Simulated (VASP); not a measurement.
# Al7FeO12 (a cell with a defect) in VASP: electric field gradients with PBE+U

Aim: the electric field gradients of Al7FeO12 (a cell with a defect) with PBE+U.

Program: VASP 6.6.1. These are calculated values, not measurements. Logs are shortened: lines on timing, memory, paths and dates and some standing lists are left out, and cuts for length are marked.

## (1) The cell of the first run

The cell holds a defect, 20 atoms: a = 4.760 Å, b = 5.130 Å, c = 6.999 Å, α = 95.85°, β = 90.00°, γ = 90.00°.

## (2) Electric field gradients, PBE+U, collinear spin, ferromagnetic start

The input, INCAR:

```
PREC = Accurate ; ENCUT = 520
EDIFF = 1E-8 ; ISMEAR = -1
SIGMA = 0.01 ; LREAL = Auto
LASPH = True ; NELM = 150
ALGO = Normal ; ISIF = 2
LWAVE = False ; LCHARG = False
ISPIN = 2 ; MAGMOM = 3.83 0 0 0 0 0 0 0 0 0.08 0 0.08 0.08 0 0.12 0 0 0.11 0 0.11
LORBIT = 11 ; LMAXMIX = 4
LDAU = True ; LDAUTYPE = 2
LDAUL = 2 -1 -1 ; LDAUU = 2 0 0
LDAUJ = 0 0 0 ; LDAUPRINT = 1
GGA = PE ; LEFG = True
NBANDS = 70
```

The input, KPOINTS:

```
Automatic mesh
0
Gamma
  3 3 2
```

The input, POSCAR:

```
Al7FeO12
1.0
   -2.3802500000     -4.1227139300      0.0000000000
    2.3802500000     -1.3742379800     -4.3318666700
    4.7605000000     -2.7484759600      4.3318666700
Fe Al O
1 7 12
Direct
    0.4995951625      0.7822113288      0.3583955376
    0.0005883771      0.2939316403      0.8532164570
    0.5011321476      0.1971980667      0.1468804325
   -0.0010528393      0.7026929540      0.6533985620
    0.5004066006      0.2071943978      0.6497396166
   -0.0006174136      0.7028614240      0.1452392897
    0.4984882785      0.7973300032      0.8527175852
    0.0012242529      0.2949522154      0.3513653622
    0.6931157789      0.5029084237      0.7494354738
    0.1853286598      0.0015206364      0.2434324872
    0.1535871946      0.6514847401      0.9034215311
    0.6517365687      0.1685241296      0.4048325596
    0.6601152966      0.8515804839      0.0904074054
    0.1547904985      0.3466657129      0.5971151339
    0.2987573053      0.4862004095      0.2397605872
    0.8057876250      0.0016453110      0.7483072665
    0.8408538566      0.3502424220      0.0951483342
    0.3397104329      0.8530825964      0.6088274904
    0.3468287680      0.1546349611      0.9036733858
    0.8696234486      0.6531381432      0.4046855021
```

Potentials or basis: VASP PAW PBE potentials, release 64 (Fe, Al, O).

Launch:

```console
$ cat potpaw_PBE.64/Fe/POTCAR potpaw_PBE.64/Al/POTCAR potpaw_PBE.64/O/POTCAR > POTCAR
$ mpirun -np 1 vasp_std > vasp.out
```

OUTCAR:

```text
PREC = Accurate
   ENCUT = 520
   EDIFF = 1E-8
   ISMEAR = -1
   LREAL = Auto
   LASPH = True
   NELM = 150
   ISIF = 2
   ISPIN = 2
   LORBIT = 11
   GGA = PE

 ion  position               nearest neighbor table
   1  0.500  0.782  0.358-  15 1.91  18 1.91  20 1.92  10 2.08  13 2.09  12 2.10   3 2.71   6 2.82
                             6 2.82   5 2.83   4 3.20   4 3.21   3 3.21
   2  0.001  0.294  0.853-  19 1.84  16 1.85  17 1.85  11 1.97  14 1.98   9 1.99   4 2.64   6 2.78
                             5 2.79   5 2.79   4 3.21   3 3.21   3 3.22
   3  0.501  0.197  0.147-  15 1.83  19 1.85  17 1.85  13 1.93  12 1.96  10 1.97   1 2.71   7 2.75
                             8 2.80   8 2.80   1 3.21   2 3.21   2 3.22
   4  0.999  0.703  0.653-  18 1.84  20 1.84  16 1.85   9 1.94  11 1.94  14 1.97   2 2.64   7 2.77
                             7 2.78   8 2.82   1 3.20   1 3.21   2 3.21
   5  0.500  0.207  0.650-  14 1.85   9 1.85  12 1.85  16 1.96  18 1.97  19 1.97   7 2.65   2 2.79
                             2 2.79   1 2.83   7 3.21   8 3.23   8 3.23
   6  0.999  0.703  0.145-  11 1.84  10 1.84  13 1.84  17 1.96  20 1.96  15 1.96   8 2.66   2 2.78
                             1 2.82   1 2.82   7 3.21   7 3.21   8 3.23
   7  0.498  0.797  0.853-  13 1.83  11 1.85   9 1.85  18 1.91  19 1.97  16 1.98   5 2.65   3 2.75
                             4 2.77   4 2.78   6 3.21   5 3.21   6 3.21
   8  0.001  0.295  0.351-  10 1.84  12 1.84  14 1.86  15 1.93  20 1.94  17 2.00   6 2.66   3 2.80
                             3 2.80   4 2.82   5 3.23   6 3.23   5 3.23
   9  0.693  0.503  0.749-   5 1.85   7 1.85   4 1.94   2 1.99
  10  0.185  0.002  0.243-   8 1.84   6 1.84   3 1.97   1 2.08
  11  0.154  0.651  0.903-   6 1.84   7 1.85   4 1.94   2 1.97
  12  0.652  0.169  0.405-   8 1.84   5 1.85   3 1.96   1 2.10
  13  0.660  0.852  0.090-   7 1.83   6 1.84   3 1.93   1 2.09
  14  0.155  0.347  0.597-   5 1.85   8 1.86   4 1.97   2 1.98
  15  0.299  0.486  0.240-   3 1.83   1 1.91   8 1.93   6 1.96
  16  0.806  0.002  0.748-   2 1.85   4 1.85   5 1.96   7 1.98
  17  0.841  0.350  0.095-   3 1.85   2 1.85   6 1.96   8 2.00
  18  0.340  0.853  0.609-   4 1.84   1 1.91   7 1.91   5 1.97
  19  0.347  0.155  0.904-   2 1.84   3 1.85   5 1.97   7 1.97
  20  0.870  0.653  0.405-   4 1.84   1 1.92   8 1.94   6 1.96

  LATTYP: Found a simple monoclinic cell.
 ALAT       =     5.1302230882
 B/A-ratio  =     0.9279323558
 C/A-ratio  =     1.3642061644
 COS(beta)  =    -0.1018479059

  Lattice vectors:

 A1 = (   2.3802500000,  -1.3742379800,  -4.3318666700)
 A2 = (   2.3802500000,   4.1227139300,   0.0000000000)
 A3 = (   4.7605000000,  -2.7484759600,   4.3318666700)

Analysis of symmetry for initial positions (statically):
=====================================================================
 Subroutine PRICEL returns:
 Original cell was already a primitive cell.

 Routine SETGRP: Setting up the symmetry group for a
 simple monoclinic supercell.

[... 1576 lines left out ...]
      2.39517     -4.13356      1.91705        -0.055749      0.007986     -0.022811
     -0.01438     -5.48525     -2.41554         0.048268     -0.005044     -0.002752
[... 12 lines left out ...]
      3.84447     -4.12611      3.24473        -0.003195      0.004432      0.001896
      1.41122     -5.59504     -1.07626         0.081791      0.125961     -0.056695
 -----------------------------------------------------------------------------------
    total drift:                               -0.003776      0.007344      0.018292

  FREE ENERGIE OF THE ION-ELECTRON SYSTEM (eV)
  ---------------------------------------------------
  free  energy   TOTEN  =      -147.9793448547 eV

  energy  without entropy=     -147.9793448547  energy(sigma->0) =     -147.97934485

 Electric field gradients (V/A^2)
---------------------------------------------------------------------
 ion       V_xx      V_yy      V_zz      V_xy      V_xz      V_yz
---------------------------------------------------------------------
   1     -16.108   -17.431    33.539     2.171    -0.947     1.381
   2      -4.406    -3.914     8.320    -0.120    -0.067    -0.893
   3      -4.287    -1.835     6.122    -0.858     2.659     1.129
   4      -1.281    -3.359     4.640     0.756    -2.400    -0.965
   5      -1.609    -3.204     4.813    -1.762    -0.996     0.776
   6      -3.219    -1.809     5.028     1.865     1.108    -1.001
[... 12 lines left out ...]
  19       5.208    -5.922     0.714     5.211     0.425   -31.586
  20       8.507    -6.809    -1.698    -2.468     0.602   -30.700
---------------------------------------------------------------------

 Electric field gradients after diagonalization (V/A^2)
 (convention: |V_zz| > |V_xx| > |V_yy|)
----------------------------------------------------------------------
 ion       V_xx      V_yy      V_zz     asymmetry (V_yy - V_xx)/ V_zz
----------------------------------------------------------------------
   1     -19.093   -14.499    33.592       0.137
   2      -4.439    -3.945     8.385       0.059
   3      -5.284    -1.572     6.856       0.541
   4      -3.610    -2.031     5.641       0.280
   5      -4.342    -0.756     5.098       0.703
   6      -4.732    -0.526     5.259       0.800
[... 12 lines left out ...]
  19      29.573     5.224   -34.797       0.700
  20      26.797     8.308   -35.105       0.527
----------------------------------------------------------------------

           NMR quadrupolar parameters

 Cq : quadrupolar parameter    Cq=e*Q*V_zz/h
 eta: asymmetry parameters     (V_yy - V_xx)/ V_zz
 Q  : nuclear electric quadrupole moment in mb (millibarn)
----------------------------------------------------------------------
 ion       Cq(MHz)       eta       Q (mb)
----------------------------------------------------------------------
   1       0.081       0.137       1.000
   2       0.020       0.059       1.000
   3       0.017       0.541       1.000
   4       0.014       0.280       1.000
   5       0.012       0.703       1.000
   6       0.013       0.800       1.000
[... 12 lines left out ...]
  19      -0.084       0.700       1.000
  20      -0.085       0.527       1.000
----------------------------------------------------------------------

 total charge

# of ion       s       p       d       tot
------------------------------------------
    1        0.404   0.610   5.901   6.914
    2        0.313   0.403   0.000   0.716
    3        0.314   0.414   0.000   0.728
    4        0.315   0.415   0.000   0.730
    5        0.313   0.407   0.000   0.720
    6        0.314   0.411   0.000   0.725
[... 12 lines left out ...]
   19        1.549   3.654   0.000   5.203
   20        1.555   3.622   0.000   5.177
--------------------------------------------------
tot         21.213  47.150   5.901  74.264

 magnetization (x)

# of ion       s       p       d       tot
------------------------------------------
    1        0.015   0.032   4.086   4.133
    2       -0.000  -0.000   0.000  -0.000
    3        0.001   0.001   0.000   0.002
    4        0.001   0.002   0.000   0.004
    5        0.000   0.000   0.000   0.001
    6        0.001   0.000   0.000   0.001
[... 12 lines left out ...]
   19        0.001   0.009   0.000   0.009
   20        0.006   0.116   0.000   0.123
--------------------------------------------------
tot          0.060   0.670   4.086   4.816
```

OSZICAR:

```text
N       E                     dE             d eps       ncg     rms          rms(c)
DAV:   1     0.822604611460E+03    0.82260E+03   -0.49086E+04  2800   0.143E+03
DAV:   2    -0.885375957993E+02   -0.91114E+03   -0.86307E+03  3194   0.363E+02
[... 12 lines left out ...]
DAV:  15    -0.147979341993E+03   -0.18610E-04   -0.47185E-05  4120   0.863E-02    0.203E-02
DAV:  16    -0.147979344773E+03   -0.27801E-05   -0.95631E-06  3712   0.192E-02    0.967E-03
DAV:  17    -0.147979344789E+03   -0.15860E-07   -0.37422E-06  4344   0.195E-02    0.493E-03
DAV:  18    -0.147979344908E+03   -0.11850E-06   -0.10111E-06  3280   0.503E-03    0.230E-03
DAV:  19    -0.147979344871E+03    0.36463E-07   -0.17600E-07  3968   0.306E-03    0.925E-04
DAV:  20    -0.147979344865E+03    0.64647E-08   -0.10765E-07  4040   0.221E-03    0.483E-04
DAV:  21    -0.147979344855E+03    0.99717E-08   -0.26294E-08  2456   0.964E-04
   1 F= -.14797934E+03 E0= -.14797934E+03  d E =-.309203E-13  mag=     5.0000
```

stdout:

```text
POSCAR found type information on POSCAR FeAlO
 POSCAR found :  3 types and      20 ions
 scaLAPACK will be used
 LDA part: xc-table for (Slater+PW92), standard interpolation
 POSCAR, INCAR and KPOINTS ok, starting setup
 FFT: planning ... GRIDC
 FFT: planning ... GRID_SOFT
 FFT: planning ... GRID
 WAVECAR not read
 entering main loop
ion   1
     0.0000445    -0.0835758    -0.0080093    -0.1499612    -0.0865879    -0.1359271
     0.0000605    -0.0835758    -0.0080093    -0.1499612    -0.0865879    -0.1359271
     0.0000823    -0.0835758    -0.0080093    -0.1499612    -0.0865879    -0.1359271
     0.0001120    -0.0835758    -0.0080093    -0.1499613    -0.0865879    -0.1359271

     0.0000445    -2.0166581    -1.2840049   -27.0072028     0.9264277    -0.5872174
     0.0000605    -2.0166429    -1.2839932   -27.0069606     0.9264138    -0.5872191
     0.0000823    -2.0166185    -1.2839744   -27.0065698     0.9263912    -0.5872220
     0.0001120    -2.0165793    -1.2839441   -27.0059432     0.9263549    -0.5872267
[... 106 lines left out ...]
     0.0000293     6.1336908   -13.9391302     3.1371486   -21.5973286     5.7008104
     0.0000403     6.1336897   -13.9391277     3.1371480   -21.5973247     5.7008095
     0.0000555     6.1336879   -13.9391234     3.1371471   -21.5973180     5.7008078
     0.0000765     6.1336848   -13.9391163     3.1371454   -21.5973068     5.7008050

ion  12
     0.0000293     2.8159096    -5.2865480     0.4996612    -5.6
```

Run time: 8.3 min. Hardware: 1 thread of Intel Xeon Platinum 8259CL at 2.50GHz (Skylake/Cascade Lake), shared host; peak memory 0.41 GiB.

What came out:

```
Free energy                                           : -147.9793 eV
Pressure                                              : 13.4 GPa
Largest force                                         : 0.168 eV/Å
Band gap on the k mesh                                : 1.77 eV
Net moment                                            : 5.00 μB per cell
Site moments                                          : Fe +4.13; Al -0.00, +0.00, +0.01 (each value once); O +0.00, +0.09, +0.01, +0.08, +0.13, +0.12 (each value once) μB
Largest electric field gradient by atom               : Fe +33.6; Al +8.4, +6.9, +5.6, +5.1, +5.3, -9.7, +10.0; O -38.2, -36.3, -36.5, -37.5, -38.0, -36.1, -31.8, -37.7, -32.3, -34.8, -35.1 (each value once) V/Å²
Valence electrons inside the program's atomic spheres : Fe 6.91; Al 0.72, 0.73 (each value once); O 5.20, 5.18, 5.21, 5.17, 5.19 (each value once)
```

Forces in eV/Å, atoms in the order of the input:
```
Fe   0.003 -0.015 -0.001
Al   0.006  0.014 -0.008
Al  -0.015 -0.031  0.081
Al   0.002  0.032  0.002
Al  -0.056  0.008 -0.023
Al   0.048 -0.005 -0.003
Al   0.002 -0.025  0.019
Al   0.005  0.016  0.039
O   -0.008 -0.026  0.006
O   -0.027 -0.035  0.025
O   -0.006 -0.005  0.003
O   -0.018  0.033  0.033
O    0.026 -0.001  0.028
O    0.011  0.006 -0.003
O    0.080 -0.125 -0.079
O    0.020  0.014  0.003
O   -0.017  0.000 -0.006
O   -0.136  0.014 -0.061
O   -0.003  0.004  0.002
O    0.082  0.126 -0.057
```

Electric field gradients, principal values (V/Å²):
| atom | least | middle | greatest (by size) |
| --- | --- | --- | --- |
| 1 Fe | -14.499 | -19.093 | 33.592 |
| 2 Al | -3.945 | -4.439 | 8.385 |
| 3 Al | -1.572 | -5.284 | 6.856 |
| 4 Al | -2.031 | -3.610 | 5.641 |
| 5 Al | -0.756 | -4.342 | 5.098 |
| 6 Al | -0.526 | -4.732 | 5.259 |
| 7 Al | 1.133 | 8.538 | -9.671 |
| 8 Al | -1.960 | -8.053 | 10.013 |
| 9 O | 10.392 | 27.804 | -38.196 |
| 10 O | 11.323 | 24.993 | -36.317 |
| 11 O | 11.062 | 25.415 | -36.478 |
| 12 O | 10.980 | 26.500 | -37.480 |
| 13 O | 10.781 | 27.248 | -38.029 |
| 14 O | 11.292 | 24.827 | -36.120 |
| 15 O | 5.655 | 26.140 | -31.795 |
| 16 O | 8.376 | 29.847 | -38.223 |
| 17 O | 9.227 | 28.517 | -37.744 |
| 18 O | 5.078 | 27.219 | -32.298 |
| 19 O | 5.224 | 29.573 | -34.797 |
| 20 O | 8.308 | 26.797 | -35.105 |

Eigenvalues of the final occupation matrices:
| site | spin | trace | eigenvalues |
| --- | --- | --- | --- |
| site 1 d | 1 | 5.01 | 0.97 0.97 0.98 1.04 1.04 |
| site 1 d | 2 | 0.92 | 0.09 0.09 0.11 0.31 0.31 |

Caveat: the k points lie up to 0.45 Å⁻¹ apart; without QUAD_EFG the Cq values of the log hold for a quadrupole moment of 1 mb, not for the nuclei. The state reached can hang on the start; a lower one may exist.
